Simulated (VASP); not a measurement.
# TlBr (Pm-3m): band edges, masses and strain

Wanted: where the band edges of TlBr lie, how heavy the carriers are and how strain moves the gap. The start is a cell from a database of measured crystal structures.

Main program and level: VASP 6.6.1; PBE; plane waves and PAW (Tl_d, Br), in the first sound run; inputs show where later runs differ.

This is a report of a sequence of runs, with most program output left out.

### 1. Set-up

It takes space group Pm-3m (No. 221, cubic). Conventional cell: a = 3.980 Å, b = 3.980 Å, c = 3.980 Å, α = 90.00°, β = 90.00°, γ = 90.00°. Tl has 8 Br at 3.45 Å nearest. Br has 8 Tl at 3.45 Å nearest. Farther neighbours and most contacts between anions are not listed.

### 2. Relaxation of the atoms

The cell is kept as given; the atoms are relaxed first, so that no residual force shifts the band edges.

The input, INCAR:

```
SYSTEM = TlBr
PREC = Accurate
ENCUT = 400
EDIFF = 1E-06
NELM = 100
ISMEAR = 0
SIGMA = 0.02
LREAL = .FALSE.
ALGO = Normal
GGA = PE
NBANDS = 16
LORBIT = 11
LWAVE = .FALSE.
LCHARG = .FALSE.
KPAR = 4
IBRION = 2
NSW = 40
ISIF = 2
EDIFFG = -0.005
```

The input, POSCAR:

```
TlBr
1.0
    3.9800000000      0.0000000000      0.0000000000
    0.0000000000      3.9800000000      0.0000000000
    0.0000000000      0.0000000000      3.9800000000
Tl Br
1 1
Direct
    0.0000000000      0.0000000000      0.0000000000
    0.5000000000      0.5000000000      0.5000000000
```

The input, KPOINTS:

```
Automatic mesh
0
Gamma
8 8 8
0 0 0
```

The projector-augmented-wave data sets are Tl_d and Br (PBE family, release 64).

Launch:

```sh
mpirun -np 4 vasp_std
```

Wall time 12 s (4 MPI ranks of AMD EPYC 7R43, shared host); peak memory 0.53 GiB; 46 s of CPU time.

The gap is read on the k-mesh alone, so it is an upper bound where the band edges lie off the mesh. The run keeps the 48 symmetry operations of its start, so it cannot find a distortion of lower symmetry.

The forces vanish from the start, and no atom moves.

Numbers from this step:

```
SCF cycles                     : 12
electrons                      : 20
bands                          : 16
irreducible k-points           : 35
symmetry operations            : 48
free energy (TOTEN)            : -5.533 eV
Fermi energy                   : 2.526 eV
pressure                       : 1.148 GPa
metallic                       : no
valence top at k               : 0.5, 0, 0
conduction bottom at k         : 0.5, 0, 0
least direct gap at k          : 0.5, 0, 0
gap on the k-mesh              : 1.861 eV
least direct gap on the k-mesh : 1.861 eV
```

### 3. Bands on a dense mesh

A dense even mesh and a path are solved together, since either alone can miss a band edge.

INCAR, as its differences from that of step 2:

```diff
@@ -10,3 +10,3 @@
 GGA = PE
-NBANDS = 16
+NBANDS = 22
 LORBIT = 11
@@ -15,5 +15,2 @@
 KPAR = 4
-IBRION = 2
-NSW = 40
 ISIF = 2
-EDIFFG = -0.005
```

POSCAR is that of step 2.

The input, KPOINTS:

```
Automatic mesh
0
Gamma
10 10 10
0 0 0
```

The input, KPOINTS_OPT:

```
Line mode
24
Line-mode
Reciprocal
  0.00000000   0.00000000   0.00000000 GAMMA
  0.00000000   0.50000000   0.00000000 X

  0.00000000   0.50000000   0.00000000 X
  0.50000000   0.50000000   0.00000000 M

  0.50000000   0.50000000   0.00000000 M
  0.00000000   0.00000000   0.00000000 GAMMA

  0.00000000   0.00000000   0.00000000 GAMMA
  0.50000000   0.50000000   0.50000000 R

  0.50000000   0.50000000   0.50000000 R
  0.00000000   0.50000000   0.00000000 X

  0.50000000   0.50000000   0.00000000 M
  0.50000000   0.50000000   0.50000000 R
```

Launch:

```sh
mpirun -np 4 vasp_std
```

The job ended after 50 s (4 MPI ranks; peak memory 0.72 GiB).

Numbers from this step:

```yaml
bands: 22
irreducible_k_points: 56
fermi_energy: 2.486 eV
pressure: 1.149 GPa
least_gap_on_mesh_and_path: 1.861 eV
least_direct_gap_on_mesh_and_path: 1.861 eV
```

Electronic bands along the path, in eV, zero at the valence-band top; v1 is the highest filled band, c1 the lowest empty one:

```
          point     v4     v3     v2     v1    c1    c2    c3     c4
              Γ  -4.65  -1.30  -1.30  -1.30  7.02  7.02  7.23   7.23
0.48 of the way  -5.07  -1.08  -1.08  -0.96  4.23  6.54  6.54   7.36
              X  -5.54  -0.80  -0.80   0.00  1.86  5.77  5.77   8.01
0.48 of the way  -5.04  -2.03  -1.03  -0.76  3.31  5.14  6.34   8.66
              M  -3.75  -2.93  -2.93  -0.72  4.87  4.87  7.39   7.70
0.52 of the way  -4.99  -2.13  -0.94  -0.35  3.70  5.49  6.50   8.56
              Γ  -4.65  -1.30  -1.30  -1.30  7.02  7.02  7.23   7.23
0.48 of the way  -4.78  -1.82  -1.82  -0.48  4.60  4.60  4.85   9.86
              R  -2.75  -1.92  -1.92  -1.92  2.15  2.15  2.15  12.82
0.52 of the way  -4.56  -2.04  -1.39  -1.33  3.60  3.64  6.00   9.77
              X  -5.54  -0.80  -0.80   0.00  1.86  5.77  5.77   8.01
      jump to M  -3.75  -2.93  -2.93  -0.72  4.87  4.87  7.39   7.70
0.48 of the way  -3.37  -2.53  -2.53  -1.34  3.51  3.51  4.28   9.55
              R  -2.75  -1.92  -1.92  -1.92  2.15  2.15  2.15  12.82
```

Of the projections kept (Tl, Br), the largest for each band there; the rest of the weight can lie on other orbitals:

```
point       v4       v3       v2       v1       c1       c2       c3       c4
    Γ  Tl 0.88  Br 0.96  Br 0.96  Br 0.96  Br 0.55  Br 0.55  Tl 0.78  Tl 0.78
    X  Tl 0.78  Br 0.98  Br 0.98  Br 0.63  Tl 0.78  Tl 0.90  Tl 0.90  Br 1.00
    M  Tl 0.99  Br 0.89  Br 0.89  Br 1.00  Tl 0.55  Tl 0.55  Tl 1.00  Br 0.65
    Γ  Tl 0.88  Br 0.96  Br 0.96  Br 0.96  Br 0.55  Br 0.55  Tl 0.78  Tl 0.78
    R  Tl 1.00  Br 0.95  Br 0.95  Br 0.95  Tl 0.92  Tl 0.92  Tl 0.92  Br 0.72
    X  Tl 0.78  Br 0.98  Br 0.98  Br 0.63  Tl 0.78  Tl 0.90  Tl 0.90  Br 1.00
```

At this level the gap is 1.86 eV.

The path shows a direct gap of 1.86 eV (valence top at X, conduction bottom at X).

### 4. Effective masses

Masses follow from the curvature at each edge; two step lengths test the parabola and the numerical noise.

The input, INCAR:

```
SYSTEM = TlBr
PREC = Accurate
ENCUT = 400
EDIFF = 1E-08
NELM = 100
ISMEAR = 0
SIGMA = 0.02
LREAL = .FALSE.
ALGO = Normal
GGA = PE
NBANDS = 16
LORBIT = 11
LWAVE = .FALSE.
LCHARG = .FALSE.
KPAR = 4
```

POSCAR is that of step 3.

The input, KPOINTS:

```
Automatic mesh
0
Gamma
8 8 8
0 0 0
```

The input, KPOINTS_OPT:

```
points round the band edges
26
Reciprocal
  0.5000000000   0.0000000000   0.0000000000 1
  0.5000000000   0.0000000000   0.0000000000 1
  0.4949325066   0.0000000000   0.0000000000 1
  0.5050674934   0.0000000000   0.0000000000 1
  0.5000000000  -0.0050674934   0.0000000000 1
  0.5000000000   0.0050674934   0.0000000000 1
  0.5000000000   0.0000000000  -0.0050674934 1
  0.5000000000   0.0000000000   0.0050674934 1
  0.4809968998   0.0000000000   0.0000000000 1
  0.5190031002   0.0000000000   0.0000000000 1
  0.5000000000  -0.0190031002   0.0000000000 1
  0.5000000000   0.0190031002   0.0000000000 1
  0.5000000000   0.0000000000  -0.0190031002 1
  0.5000000000   0.0000000000   0.0190031002 1
  0.4949325066   0.0000000000   0.0000000000 1
  0.5050674934   0.0000000000   0.0000000000 1
  0.5000000000  -0.0050674934   0.0000000000 1
  0.5000000000   0.0050674934   0.0000000000 1
  0.5000000000   0.0000000000  -0.0050674934 1
  0.5000000000   0.0000000000   0.0050674934 1
  0.4809968998   0.0000000000   0.0000000000 1
  0.5190031002   0.0000000000   0.0000000000 1
  0.5000000000  -0.0190031002   0.0000000000 1
  0.5000000000   0.0190031002   0.0000000000 1
  0.5000000000   0.0000000000  -0.0190031002 1
  0.5000000000   0.0000000000   0.0190031002 1
```

Launch:

```sh
mpirun -np 4 vasp_std
```

Run time: 20 s. Hardware: 4 MPI ranks; peak memory 0.59 GiB.

Numbers from this step:

```
SCF cycles           : 16
bands                : 16
irreducible k-points : 35
Fermi energy         : 2.526 eV
pressure             : 1.150 GPa
```

Central differences; holes have negative curvature. Effective masses along the Cartesian axes:

```
edge  band from the gap  direction  step (Å⁻¹)  mass (electron masses)
 VBM                 -1          x       0.008                 -0.2569
 VBM                 -1          y       0.008                 -0.4736
 VBM                 -1          z       0.008                 -0.4736
 VBM                 -1          x        0.03                 -0.2598
 VBM                 -1          y        0.03                 -0.4739
 VBM                 -1          z        0.03                 -0.4739
 CBM                  1          x       0.008                  0.1614
 CBM                  1          y       0.008                  0.2258
 CBM                  1          z       0.008                  0.2258
 CBM                  1          x        0.03                  0.1626
 CBM                  1          y        0.03                  0.2271
 CBM                  1          z        0.03                  0.2271
```

The run ends at a pressure of 1.15 GPa.

### 5. Bands with spin-orbit coupling

This step: PBE, spin-orbit coupling; plane waves and PAW (Tl_d, Br) (VASP 6.6.1).

Spin-orbit coupling can split and shift the band edges, more so for heavy elements, so the bands are solved again with spinors.

The input, INCAR:

```
SYSTEM = TlBr
PREC = Accurate
ENCUT = 400
EDIFF = 1E-06
NELM = 100
ISMEAR = 0
SIGMA = 0.02
LREAL = .FALSE.
ALGO = Normal
GGA = PE
LNONCOLLINEAR = .TRUE.
MAGMOM = 0 0 0 0 0 0
NBANDS = 32
GGA_COMPAT = .FALSE.
LASPH = .TRUE.
LSORBIT = .TRUE.
LORBIT = 11
LWAVE = .FALSE.
LCHARG = .FALSE.
KPAR = 4
ISIF = 2
```

POSCAR is that of step 4.

KPOINTS is that of step 4.

The input, KPOINTS_OPT:

```
Line mode
16
Line-mode
Reciprocal
  0.00000000   0.00000000   0.00000000 GAMMA
  0.00000000   0.50000000   0.00000000 X

  0.00000000   0.50000000   0.00000000 X
  0.50000000   0.50000000   0.00000000 M

  0.50000000   0.50000000   0.00000000 M
  0.00000000   0.00000000   0.00000000 GAMMA

  0.00000000   0.00000000   0.00000000 GAMMA
  0.50000000   0.50000000   0.50000000 R

  0.50000000   0.50000000   0.50000000 R
  0.00000000   0.50000000   0.00000000 X

  0.50000000   0.50000000   0.00000000 M
  0.50000000   0.50000000   0.50000000 R
```

Launch:

```sh
mpirun -np 4 vasp_ncl
```

Elapsed: 96 s, on 4 MPI ranks; peak memory 1.2 GiB.

LASPH is on here and off in scalar runs of this session, so a comparison with those holds both changes. VASP adds spin-orbit coupling inside the spheres on scalar-relativistic partial waves, which describe the 6p1/2 states imperfectly, so such gaps can be off by a tenth of an eV or more.

This step gave:

```
SCF cycles                        : 13
bands                             : 32
free energy (TOTEN)               : -5.747 eV
Fermi energy                      : 2.511 eV
pressure                          : 1.015 GPa
least gap on mesh and path        : 1.351 eV
least direct gap on mesh and path : 1.701 eV
conduction bottom at k            : 0.5, 0.5, 0.5
```

The spin moment in the PAW sphere vanishes on all atoms.

On-site spin-orbit energy by atom:

```
atom  on-site spin-orbit energy (eV)
 Tl1                          -0.376
 Br2                          -0.060
```

The electronic bands at the labelled points (eV, zero at the valence-band top; v1 is the highest filled band, c1 the lowest empty one):

```
          point     v4     v3     v2     v1    c1    c2    c3    c4
              Γ  -1.18  -1.18  -1.18  -1.18  5.82  5.82  6.99  6.99
0.47 of the way  -0.97  -0.97  -0.90  -0.90  4.01  4.01  6.07  6.07
              X  -0.68  -0.68   0.00   0.00  1.70  1.70  5.23  5.23
0.47 of the way  -1.09  -1.09  -0.75  -0.75  3.07  3.07  4.99  4.99
              M  -2.95  -2.95  -0.76  -0.76  4.30  4.30  5.12  5.12
0.53 of the way  -1.01  -1.01  -0.35  -0.35  3.49  3.49  5.37  5.37
              Γ  -1.18  -1.18  -1.18  -1.18  5.82  5.82  6.99  6.99
0.53 of the way  -1.78  -1.78  -0.77  -0.77  3.53  3.53  4.56  4.56
              R  -1.84  -1.84  -1.84  -1.84  1.35  1.35  2.44  2.44
0.47 of the way  -1.61  -1.61  -1.42  -1.42  2.89  2.89  3.79  3.79
              X  -0.68  -0.68   0.00   0.00  1.70  1.70  5.23  5.23
      jump to M  -2.95  -2.95  -0.76  -0.76  4.30  4.30  5.12  5.12
0.47 of the way  -2.54  -2.54  -1.35  -1.35  2.95  2.95  3.80  3.80
              R  -1.84  -1.84  -1.84  -1.84  1.35  1.35  2.44  2.44
```

Of the projections kept (Tl, Br), the largest for each band there; the rest of the weight can lie on other orbitals:

```
point       v4       v3       v2       v1       c1       c2       c3       c4
    Γ  Br 0.96  Br 0.96  Br 0.96  Br 0.96  Tl 0.80  Tl 0.80  Br 0.55  Br 0.55
    X  Br 0.98  Br 0.98  Br 0.64  Br 0.64  Tl 0.79  Tl 0.79  Tl 0.91  Tl 0.91
    M  Br 0.86  Br 0.86  Br 1.00  Br 1.00  Tl 0.58  Tl 0.58  Tl 0.56  Tl 0.56
    Γ  Br 0.96  Br 0.96  Br 0.96  Br 0.96  Tl 0.80  Tl 0.80  Br 0.55  Br 0.55
    R  Br 0.95  Br 0.95  Br 0.95  Br 0.95  Tl 0.94  Tl 0.94  Tl 0.90  Tl 0.91
    X  Br 0.98  Br 0.98  Br 0.64  Br 0.64  Tl 0.79  Tl 0.79  Tl 0.91  Tl 0.91
```

### 6. Effective masses with spin-orbit coupling

The masses are taken again with the coupling, at the edges of the step before.

INCAR, as its differences from that of step 5:

```diff
@@ -3,3 +3,3 @@
 ENCUT = 400
-EDIFF = 1E-06
+EDIFF = 1E-08
 NELM = 100
@@ -20,2 +20 @@
 KPAR = 4
-ISIF = 2
```

POSCAR is that of step 5.

KPOINTS is that of step 5.

The input, KPOINTS_OPT:

```
points round the band edges
26
Reciprocal
  0.5000000000   0.0000000000   0.0000000000 1
  0.5000000000   0.5000000000   0.5000000000 1
  0.4949325066   0.0000000000   0.0000000000 1
  0.5050674934   0.0000000000   0.0000000000 1
  0.5000000000  -0.0050674934   0.0000000000 1
  0.5000000000   0.0050674934   0.0000000000 1
  0.5000000000   0.0000000000  -0.0050674934 1
  0.5000000000   0.0000000000   0.0050674934 1
  0.4809968998   0.0000000000   0.0000000000 1
  0.5190031002   0.0000000000   0.0000000000 1
  0.5000000000  -0.0190031002   0.0000000000 1
  0.5000000000   0.0190031002   0.0000000000 1
  0.5000000000   0.0000000000  -0.0190031002 1
  0.5000000000   0.0000000000   0.0190031002 1
  0.4949325066   0.5000000000   0.5000000000 1
  0.5050674934   0.5000000000   0.5000000000 1
  0.5000000000   0.4949325066   0.5000000000 1
  0.5000000000   0.5050674934   0.5000000000 1
  0.5000000000   0.5000000000   0.4949325066 1
  0.5000000000   0.5000000000   0.5050674934 1
  0.4809968998   0.5000000000   0.5000000000 1
  0.5190031002   0.5000000000   0.5000000000 1
  0.5000000000   0.4809968998   0.5000000000 1
  0.5000000000   0.5190031002   0.5000000000 1
  0.5000000000   0.5000000000   0.4809968998 1
  0.5000000000   0.5000000000   0.5190031002 1
```

Launch:

```sh
mpirun -np 4 vasp_ncl
```

The job ended after 79 s (4 MPI ranks; peak memory 1.1 GiB; 5.2 min of CPU time).

This step gave:

| Item | Value |
| --- | --- |
| SCF cycles | 16 |
| pressure | 1.018 GPa |

The spin moment in the PAW sphere vanishes on all atoms.

On-site spin-orbit energy by atom:

```
atom  on-site spin-orbit energy (eV)
 Tl1                          -0.376
 Br2                          -0.060
```

Central differences; holes have negative curvature. Effective masses along the Cartesian axes:

```
edge  band from the gap  direction  step (Å⁻¹)  mass (electron masses)
 VBM                 -1          x       0.008                  -0.257
 VBM                 -2          x       0.008                  -0.257
 VBM                 -1          y       0.008                 -0.4397
 VBM                 -2          y       0.008                 -0.4397
 VBM                 -1          z       0.008                 -0.4397
 VBM                 -2          z       0.008                 -0.4397
 VBM                 -1          x        0.03                 -0.2602
 VBM                 -2          x        0.03                 -0.2602
 VBM                 -1          y        0.03                  -0.441
 VBM                 -2          y        0.03                  -0.441
 VBM                 -1          z        0.03                  -0.441
 VBM                 -2          z        0.03                  -0.441
 CBM                  1          x       0.008                  0.3007
 CBM                  2          x       0.008                  0.3007
 CBM                  1          y       0.008                  0.3007
 CBM                  2          y       0.008                  0.3007
 CBM                  1          z       0.008                  0.3007
 CBM                  2          z       0.008                  0.3007
 CBM                  1          x        0.03                  0.3015
 CBM                  2          x        0.03                  0.3015
 CBM                  1          y        0.03                  0.3015
 CBM                  2          y        0.03                  0.3015
 CBM                  1          z        0.03                  0.3015
 CBM                  2          z        0.03                  0.3015
```

### 7. Dielectric tensor, Born charges and zone-centre modes

This step: PBE; plane waves and PAW (Tl_d, Br) (VASP 6.6.1).

Perturbation theory gives the screening, the Born charges and the zone-centre modes; it wants a tight threshold.

The input, INCAR:

```
SYSTEM = TlBr
PREC = Accurate
ENCUT = 400
EDIFF = 1E-08
NELM = 100
ISMEAR = 0
SIGMA = 0.02
LREAL = .FALSE.
ALGO = Normal
GGA = PE
NBANDS = 16
LORBIT = 11
LWAVE = .FALSE.
LCHARG = .FALSE.
KPAR = 4
IBRION = 8
LEPSILON = .TRUE.
```

POSCAR is that of step 6.

The input, KPOINTS:

```
Automatic mesh
0
Gamma
10 10 10
0 0 0
```

Launch:

```sh
mpirun -np 4 vasp_std
```

The job ended after 4.3 min (4 MPI ranks; peak memory 1.4 GiB; 17 min of CPU time).

Energies printed during the response cycles are not total energies of the cell. The dielectric response converges more slowly with the mesh than energies do, so tensor and charges may still move on a finer one.

This step gave:

```
bands                          : 16
irreducible k-points           : 56
pressure of the cell           : 1.149 GPa
largest force of the cell      : 0 eV/Å
Fermi energy                   : 2.517 eV
conduction bottom at k         : 0.5, 0, 0
gap on the k-mesh              : 1.862 eV
least direct gap on the k-mesh : 1.862 eV
```

Electronic dielectric tensor with local fields:

```
6.04 0.00 0.00
0.00 6.04 0.00
0.00 0.00 6.04
```

Ionic part of the static dielectric tensor:

```
43.74  0.00  0.00
 0.00 43.74  0.00
 0.00  0.00 43.74
```

Born effective charge (e), principal values of the symmetric part by kind of site:

```
atom  atoms with these values    low  middle   high   mean
 Tl1                        1   2.11    2.11   2.11   2.11
 Br2                        1  -2.11   -2.11  -2.11  -2.11
```

In full for Tl1:

```
2.11 0.00 0.00
0.00 2.11 0.00
0.00 0.00 2.11
```

Infrared lines, with heights relative to the strongest:

```
position (cm⁻¹)  lines merged  squared mode dipole, relative
             37             3                            100
```

Transverse limit, no LO-TO splitting. The modes at Γ (shares of kinetic energy by element, %):

```
mode  frequency (cm⁻¹)  symmetry      IR  Tl %  Br %
   1              -0.7  acoustic  2.4e-5    70    30
   2              -0.7  acoustic  2.4e-5    70    30
   3              -0.7  acoustic  2.4e-5    70    30
   4              36.8       T1u   0.077    30    70
   5              36.8       T1u   0.077    30    70
   6              36.8       T1u   0.077    30    70
```

Displacements in mode 6 (36.8 cm⁻¹), the largest set to 1:
```
Tl1  0.00  0.00 -0.41
Br2  0.00  0.00  1.00
```

### 8. Bands on the mesh of the strain series

The unstrained gap is taken on the mesh of the strained cells, so that mesh errors cancel.

The input, INCAR:

```
SYSTEM = TlBr
PREC = Accurate
ENCUT = 400
EDIFF = 1E-06
NELM = 100
ISMEAR = 0
SIGMA = 0.02
LREAL = .FALSE.
ALGO = Normal
GGA = PE
NBANDS = 22
LORBIT = 11
LWAVE = .FALSE.
LCHARG = .FALSE.
KPAR = 4
ISIF = 2
```

POSCAR is that of step 7.

The input, KPOINTS:

```
Automatic mesh
0
Gamma
8 8 8
0 0 0
```

The input, KPOINTS_OPT:

```
Line mode
16
Line-mode
Reciprocal
  0.00000000   0.00000000   0.00000000 GAMMA
  0.00000000   0.50000000   0.00000000 X

  0.00000000   0.50000000   0.00000000 X
  0.50000000   0.50000000   0.00000000 M

  0.50000000   0.50000000   0.00000000 M
  0.00000000   0.00000000   0.00000000 GAMMA

  0.00000000   0.00000000   0.00000000 GAMMA
  0.50000000   0.50000000   0.50000000 R

  0.50000000   0.50000000   0.50000000 R
  0.00000000   0.50000000   0.00000000 X

  0.50000000   0.50000000   0.00000000 M
  0.50000000   0.50000000   0.50000000 R
```

Launch:

```sh
mpirun -np 4 vasp_std
```

It took 33 s on 4 MPI ranks; peak memory 0.62 GiB.

Numbers from this step:

```yaml
scf_cycles: 12
bands: 22
irreducible_k_points: 35
free_energy_toten: -5.533 eV
fermi_energy: 2.551 eV
pressure: 1.150 GPa
least_gap_on_mesh_and_path: 1.861 eV
least_direct_gap_on_mesh_and_path: 1.861 eV
```

The electronic bands at the labelled points (eV, zero at the valence-band top; v1 is the highest filled band, c1 the lowest empty one):

```
          point     v4     v3     v2     v1    c1    c2    c3     c4
              Γ  -4.65  -1.30  -1.30  -1.30  7.02  7.02  7.23   7.23
0.47 of the way  -5.06  -1.09  -1.09  -0.97  4.30  6.57  6.57   7.34
              X  -5.54  -0.80  -0.80   0.00  1.86  5.77  5.77   8.01
0.47 of the way  -5.07  -1.99  -0.99  -0.77  3.26  5.16  6.32   8.66
              M  -3.75  -2.93  -2.93  -0.72  4.87  4.87  7.39   7.70
0.53 of the way  -5.00  -2.10  -0.95  -0.34  3.75  5.52  6.51   8.51
              Γ  -4.65  -1.30  -1.30  -1.30  7.02  7.02  7.23   7.23
0.53 of the way  -4.63  -1.88  -1.88  -0.73  4.22  4.22  5.00  10.18
              R  -2.75  -1.92  -1.92  -1.92  2.15  2.15  2.15  12.82
0.47 of the way  -4.33  -2.11  -1.50  -1.49  3.32  3.62  5.55   9.80
              X  -5.54  -0.80  -0.80   0.00  1.86  5.77  5.77   8.01
      jump to M  -3.75  -2.93  -2.93  -0.72  4.87  4.87  7.39   7.70
0.47 of the way  -3.39  -2.55  -2.55  -1.32  3.56  3.56  4.36   9.47
              R  -2.75  -1.92  -1.92  -1.92  2.15  2.15  2.15  12.82
```

Of the projections kept (Tl, Br), the largest for each band there; the rest of the weight can lie on other orbitals:

(Unchanged from step 3.)

On this path the gap is direct, 1.86 eV, with the valence top at X and the conduction bottom at X.

[end of part 1 of 2]

[Lines on the potential files, build, host, timing and source positions are cut from VASP's logs without a mark.]

[Logs are printed without paths, hosts, clocks, repeated set-up lines and the standing remarks that a program may print on its own settings, such as how far it seeks lower states.]

[Hosts, paths, dates, database ids (printed as entryN), source tags and the programs' standing remarks are cut or masked in the printed files.]

[In band tables of VASP the shares of atoms and orbitals are scaled to a sum of 1 inside the atoms' spheres.]
